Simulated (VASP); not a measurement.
# LiZn (P1) in VASP: single point with PBEsol+D3(BJ)

Aim: the single point of LiZn with PBEsol+D3(BJ).

Everything below comes from runs of VASP 6.6.1. Logs are shortened: lines on timing, memory, paths and dates and some standing lists are left out, and cuts for length are marked.

### 1 The cell of the first run

The typed cell holds 8 atoms: a = 8.665 Å, b = 4.332 Å, c = 4.332 Å, α = 60.00°, β = 60.00°, γ = 60.00°.

### 2 Single point, PBEsol+D3(BJ)

Input file INCAR:

```
SYSTEM = LiZn
  PREC = Accurate
  ENCUT = 650
  EDIFF = 1E-6
  ISMEAR = 1
  SIGMA = 0.1
  LREAL = .False.
  LASPH = .True.
  NELM = 120
  ALGO = Normal
  ISIF = 2
  LWAVE = .False.
  LCHARG = .True.
  GGA = PS
  IVDW = 12
  LELF = .True.
  LVHAR = .True.
  NBANDS = 40
  GGA_COMPAT = .False.
```

Input file KPOINTS:

```
regular mesh
0
Gamma
  2 2 2
  0 0 0
```

Input file POSCAR:

```
LiZn
1.0
    0.0000000000      6.1270580000      6.1270580000
    3.0635290000      0.0000000000      3.0635290000
    3.0635290000      3.0635290000      0.0000000000
Li Zn
4 4
Direct
   -0.0029775302     -0.0035369340     -0.0025413502
    0.1264197271      0.2379908922      0.2570117665
    0.5050171714      0.0053854558     -0.0069878562
    0.6228414192      0.2480506958      0.2585673255
    0.2501650058      0.4990785137      0.5003913787
    0.3747957829      0.7499281058      0.7518448495
    0.7497648953      0.4990509311      0.5000177899
    0.8765946887      0.7496402025      0.7499323493
```

Potentials or basis: VASP PAW PBE potentials, release 64 (Li_sv, Zn).

Started as:

```bash
$ cat potpaw_PBE.64/Li_sv/POTCAR potpaw_PBE.64/Zn/POTCAR > POTCAR
$ mpirun -np 1 vasp_std > vasp.out
```

OUTCAR:

```text
SYSTEM = LiZn
   PREC = Accurate
   ENCUT = 650
   EDIFF = 1E-6
   ISMEAR = 1
   LREAL = .False.
   LASPH = .True.
   NELM = 120
   ISIF = 2
   GGA = PS
   IVDW = 12
 IVDW          = 12

 ion  position               nearest neighbor table
   1  0.997  0.996  0.997-   8 2.60   8 2.66   8 2.66   6 2.67
   2  0.126  0.238  0.257-   5 2.61   5 2.66   7 2.67   5 2.68
   3  0.505  0.005  0.993-   4 2.60   8 2.63   6 2.63   6 2.68   6 2.68
   4  0.623  0.248  0.259-   3 2.60   5 2.64   7 2.64   7 2.65   7 2.68
   5  0.250  0.499  0.500-   2 2.61   4 2.64   8 2.64   6 2.65   6 2.65   6 2.66   2 2.66   2 2.68

   6  0.375  0.750  0.752-   3 2.63   5 2.65   5 2.65   7 2.65   5 2.66   1 2.67   3 2.68   3 2.68

   7  0.750  0.499  0.500-   4 2.64   4 2.65   8 2.65   6 2.65   8 2.65   2 2.67   8 2.67   4 2.68

   8  0.877  0.750  0.750-   1 2.60   3 2.63   5 2.64   7 2.65   7 2.65   1 2.66   1 2.66   7 2.67

  LATTYP: Found a trigonal (rhomboedric) cell.
 ALAT       =     7.5040828622
 COS(alpha) =     0.8333333333

  Lattice vectors:

 A1 = (   3.0635290000,  -3.0635290000,  -6.1270580000)
 A2 = (   6.1270580000,  -3.0635290000,  -3.0635290000)
 A3 = (   3.0635290000,  -6.1270580000,  -3.0635290000)

Analysis of symmetry for initial positions (statically):
=====================================================================
 Subroutine PRICEL returns:
 Original cell was already a primitive cell.

 Routine SETGRP: Setting up the symmetry group for a
 trigonal (rhombohedral) supercell.

 Subroutine GETGRP returns: Found  1 space group operations
 (whereof  1 operations were pure point group operations)
 out of a pool of 12 trial point group operations.

The static configuration has the point symmetry C_1 .

Analysis of symmetry for dynamics (positions and initial velocities):
=====================================================================
 Subroutine PRICEL returns:
 Original cell was already a primitive cell.

 Routine SETGRP: Setting up the symmetry group for a
 trigonal (rhombohedral) supercell.

 Subroutine GETGRP returns: Found  1 space group operations
 (whereof  1 operations were pure point group operations)
 out of a pool of 12 trial point group operations.

The dynamic configuration has the point symmetry C_1 .

 Subroutine INISYM returns: Found  1 space group operations
 (whereof  1 operations are pure point group operations),
 and found     1 'primitive' translations

----------------------------------------------------------------------------------------

                                     Primitive cell

  volume of cell :     115.0075

  direct lattice vectors                    reciprocal lattice vectors
     0.000000000  6.127058000  6.127058000    -0.081605234  0.081605234  0.081605234
     3.063529000  0.000000000  3.063529000     0.163210467 -0.163210467  0.163210467
     3.063529000  3.063529000  0.000000000     0.163210467  0.163210467 -0.163210467

  length of vectors
     8.664968521  4.332484261  4.332484261     0.141344411  0.282688822  0.282688822

  position of ions in fractional coordinates (direct lattice)
     0.997022470  0.996463066  0.997458650
     0.126419727  0.237990892  0.257011766
     0.505017171  0.005385456  0.993012144
     0.622841419  0.248050696  0.258567326
     0.250165006  0.499078514  0.500391379
     0.374795783  0.749928106  0.751844850
     0.749764895  0.499050931  0.500017790
     0.876594689  0.749640202  0.749932349

  ion indices of the primitive-cell ions
   primitive index   ion index
                 1           1
                 2           2
                 3           3
                 4           4
                 5           5
                 6           6
                 7           7
                 8           8

----------------------------------------------------------------------------------------

 KPOINTS: regular mesh

Automatic generation of k-mesh.
 Grid dimensions read from file:
 generate k-points for:    2    2    2

 Generating k-lattice:

  Cartesian coordinates                     Fractional coordinates (reciprocal lattice)
    -0.040802617  0.040802617  0.040802617     0.500000000  0.000000000  0.000000000
     0.081605234 -0.081605234  0.081605234     0.000000000  0.500000000  0.000000000
     0.081605234  0.081605234 -0.081605234     0.000000000  0.000000000  0.500000000

  Length of vectors
     0.070672205  0.141344411  0.141344411

  Shift w.r.t. Gamma in fractional coordinates (k-lattice)
     0.000000000  0.000000000  0.000000000

 Subroutine IBZKPT returns following result:
 ===========================================

 Found      8 irreducible k-points:

 Following reciprocal coordinates:
            Coordinates               Weight
  0.000000  0.000000  0.000000      1.000000
  0.500000  0.000000  0.000000      1.000000
  0.000000  0.500000  0.000000      1.000000
  0.000000  0.000000  0.500000      1.000000
  0.000000  0.500000  0.500000      1.000000
  0.500000  0.500000  0.000000      1.000000
  0.500000  0.000000  0.500000      1.000000
  0.500000  0.500000  0.500000      1.000000
   k-points           NKPTS =      8   k-points in BZ     NKDIM =      8   number of bands    NBANDS=     40
   number of dos      NEDOS =    301   number of ions     NIONS =      8
   total plane-waves  NPLWV =  93312
   dimension x,y,z NGX =    72 NGY =   36 NGZ =   36
   dimension x,y,z NGXF=   144 NGYF=   72 NGZF=   72
   ions per type =               4   4
   NGX,Y,Z   is equivalent  to a cutoff of  13.81, 13.81, 13.81 a.u.
   NGXF,Y,Z  is equivalent  to a cutoff of  27.63, 27.63, 27.63 a.u.
 SYSTEM =  LiZn
   PREC   = accura    normal or accurate (medium, high low for compatibility)
   ISTART =      0    job   : 0-new  1-cont  2-samecut
   ICHARG =      2    charge: 1-file 2-atom 10-const
   ISPIN  =      1    spin polarized calculation?
   LNONCOLLINEAR =      F non collinear calculations
   LSORBIT =      F    spin-orbit coupling
   LASPH  =      T    aspherical Exc in radial PAW
   ENCUT  =  650.0 eV  47.77 Ry    6.91 a.u.  18.01  9.01  9.01*2*pi/ulx,y,z
   NELM   =    120;   NELMIN=  2; NELMDL= -5     # of ELM steps
   EDIFF  = 0.1E-05   stopping-criterion for ELM
   LREAL  =      F    real-space projection
   EDIFFG = 0.1E-04   stopping-criterion for IOM
   NSW    =      0    number of steps for IOM
   IBRION =     -1    ionic relax: 0-MD 1-quasi-New 2-CG
   NFREE  =      0    steps in history (QN), initial steepest desc. (CG)
   ISIF   =      2    stress and relaxation
   ISYM   =      2    0-nonsym 1-usesym 2-fastsym
   POTIM  = 0.5000    time-step for ionic-motion
   TEBEG  =    0.0;   TEEND  =   0.0 temperature during run
   PSTRESS=    0.0 pullay stress
   NELECT =      60.0000    total number of electrons
   NUPDOWN=      -1.0000    fix difference up-down
   EMIN   =  10.00;   EMAX   =-10.00  energy-range for DOS
   EFERMI =   0.00;   METHOD = LEGACY
   ISMEAR =     1;   SIGMA  =   0.10  broadening in eV -4-tet -1-fermi 0-gaus
   EFERMI_NEDOS =   21; number of points for ismear=-14 and -15
   IALGO  =     38    algorithm
   IMIX   =      4    mixing-type and parameters
     AMIX     =   0.40;   BMIX     =  1.00
     AMIX_MAG =   1.60;   BMIX_MAG =  1.00
  volume/ion in A,a.u.               =      14.38        97.01
  Fermi-wavevector in a.u.,A,eV,Ry     =   1.317902  2.490474 23.631507  1.736867
  Thomas-Fermi vector in A             =   2.447910
   LORBIT       =      0    0 simple, 1 ext, 2 COOP (PROOUT), +10 PAW based schemes
   GGA     = PS    functional components
   LHFCALC =     F    Hartree Fock is set to
   AEXX    =    0.0000 exact exchange contribution
   IVDW    =    12    specifies the selected vdW correction
   LEPSILON=     F    determine dielectric tensor
   LRPA    =     F    only Hartree local field effects (RPA)
 non-spin polarized calculation
 Methfessel and Paxton  Order N= 1 SIGMA  =   0.10
  energy-cutoff  :      650.00
  volume of cell :      115.01
 maximum number of plane-waves:      4338
   NGX = 35   NGY = 17   NGZ = 17

 number of electron      60.0000030 magnetization

 Free energy of the ion-electron system (eV)
  ---------------------------------------------------
  ext. energy  EPLUGINS =         0.00000000
  ---------------------------------------------------
  free energy    TOTEN  =       -16.28708540 eV

  energy without entropy =      -16.27635128  energy(sigma->0) =      -16.28350736

 E-fermi :   2.0135     XC(G=0): -10.0162

 val. band max:        1.9758591754   @ k =   0.5000   0.5000   0.0000
 cond. band min:       3.8220518271   @ k =   0.0000   0.5000   0.5000
 fundamental gap:      1.8461926518
 Fermi energy:         2.0135014640

 k-point     1 :       0.0000    0.0000    0.0000
  band No.  band energies     occupation
      1     -43.1784      2.00000
      2     -43.1597      2.00000
      3     -43.1332      2.00000
      4     -43.1117      2.00000
      5      -5.6612      2.00000
      6      -5.3037      2.00000
[... 32 lines left out ...]
     39       7.3029      0.00000
     40       8.2885      0.00000

 k-point     2 :       0.5000    0.0000    0.0000
  band No.  band energies     occupation
      1     -43.1757      2.00000
      2     -43.1650      2.00000
      3     -43.1290      2.00000
      4     -43.1137      2.00000
      5      -5.3385      2.00000
      6      -5.3342      2.00000
[... 32 lines left out ...]
     39       8.5343      0.00000
     40       8.5516      0.00000

 k-point     3 :       0.0000    0.5000    0.0000
  band No.  band energies     occupation
      1     -43.1649      2.00000
      2     -43.1471      2.00000
      3     -43.1458      2.00000
      4     -43.1250      2.00000
      5      -5.3229      2.00000
      6      -5.3113      2.00000
[... 32 lines left out ...]
     39      12.4529      0.00000
     40      12.4779      0.00000

 k-point     4 :       0.0000    0.0000    0.5000
  band No.  band energies     occupation
      1     -43.1615      2.00000
      2     -43.1499      2.00000
      3     -43.1423      2.00000
      4     -43.1292      2.00000
      5      -5.3230      2.00000
      6      -5.3140      2.00000
[... 32 lines left out ...]
     39      12.4695      0.00000
     40      12.5180      0.00000

 k-point     5 :       0.0000    0.5000    0.5000
  band No.  band energies     occupation
      1     -43.1647      2.00000
      2     -43.1467      2.00000
      3     -43.1444      2.00000
      4     -43.1270      2.00000
      5      -5.3186      2.00000
      6      -5.3127      2.00000
[... 32 lines left out ...]
     39      12.4824      0.00000
     40      12.4942      0.00000

 k-point     6 :       0.5000    0.5000    0.0000
  band No.  band energies     occupation
      1     -43.1632      2.00000
      2     -43.1542      2.00000
      3     -43.1392      2.00000
      4     -43.1262      2.00000
      5      -5.3641      2.00000
      6      -5.3569      2.00000
[... 32 lines left out ...]
     39       9.5451      0.00000
     40       9.5910      0.00000

 k-point     7 :       0.5000    0.0000    0.5000
  band No.  band energies     occupation
      1     -43.1606      2.00000
      2     -43.1526      2.00000
      3     -43.1397      2.00000
      4     -43.1299      2.00000
      5      -5.3631      2.00000
      6      -5.3570      2.00000
[... 32 lines left out ...]
     39       9.5446      0.00000
     40       9.5890      0.00000

 k-point     8 :       0.5000    0.5000    0.5000
  band No.  band energies     occupation
      1     -43.1635      2.00000
      2     -43.1524      2.00000
      3     -43.1385      2.00000
      4     -43.1284      2.00000
      5      -5.3615      2.00000
      6      -5.3568      2.00000
[... 32 lines left out ...]
     39       9.5354      0.00000
     40       9.5887      0.00000

------------------------ aborting loop because EDIFF is reached ----------------------------------------

 Edisp (eV)   -2.26998

 E8    (eV) :    -1.4622

  FORCE on cell =-STRESS in cart. coord.  units (eV):
  Direction    XX          YY          ZZ          XY          YZ          ZX
  --------------------------------------------------------------------------------------
  -------------------------------------------------------------------------------------
  Total      -4.70076    -4.74957    -4.69083    -1.76949     1.77285    -1.68007
  in kB     -65.48666   -66.16654   -65.34828   -24.65092    24.69764   -23.40518
  external pressure =      -65.67 kB  Pullay stress =        0.00 kB

 VOLUME and BASIS-vectors are now :
 -----------------------------------------------------------------------------
  energy-cutoff  :      650.00
  volume of cell :      115.01
      direct lattice vectors                 reciprocal lattice vectors
     0.000000000  6.127058000  6.127058000    -0.081605234  0.081605234  0.081605234
     3.063529000  0.000000000  3.063529000     0.163210467 -0.163210467  0.163210467
     3.063529000  3.063529000  0.000000000     0.163210467  0.163210467 -0.163210467

 POSITION                                       TOTAL-FORCE (eV/Angst)
 -----------------------------------------------------------------------------------
      6.10844      9.16456      9.16151         0.066753      0.110539      0.047163
      1.51646      1.56194      1.50367         0.010347     -0.104327      0.074362
      3.05862      6.13639      3.11077         0.008497      0.036721     -0.132821
      1.55204      4.60831      4.57610        -0.038812     -0.065193      0.079384
      3.06190      3.06574      3.06172         0.193949     -0.164992     -0.248946
      4.60072      4.59969      4.59382        -0.210980      0.189964      0.243037
      3.06068      6.12567      6.12271         0.240358     -0.161068     -0.186620
      4.59398      7.66839      7.66749        -0.270113      0.158355      0.124441
 -----------------------------------------------------------------------------------
    total drift:                               -0.000013     -0.000722      0.000131

  FREE ENERGIE OF THE ION-ELECTRON SYSTEM (eV)
  ---------------------------------------------------
  free  energy   TOTEN  =       -18.5570646814 eV

  energy  without entropy=      -18.5463305669  energy(sigma->0) =      -18.55348664
```

It took 83 s on 1 thread of Intel Xeon 6975P-C (Granite Rapids), shared host; peak memory 0.29 GiB.

Results:

| Item | Value |
| --- | --- |
| Free energy | -18.5571 eV |
| Pressure | -6.6 GPa |
| Largest force | 0.374 eV/Å |
| Band gap on the k mesh | zero (bands 30 and 31 overlap by 3.22 eV) |
| Dispersion energy per atom | -0.284 eV |

Forces in eV/Å, atoms in the order of the input:
```
Li   0.067  0.111  0.047
Li   0.010 -0.104  0.074
Li   0.008  0.037 -0.133
Li  -0.039 -0.065  0.079
Zn   0.194 -0.165 -0.249
Zn  -0.211  0.190  0.243
Zn   0.240 -0.161 -0.187
Zn  -0.270  0.158  0.124
```

Caveat: the k points lie up to 0.85 Å⁻¹ apart, too coarse for converged energies and pressures of a metal; the PAW data sets were made with another functional, which shifts forces and pressure a little.
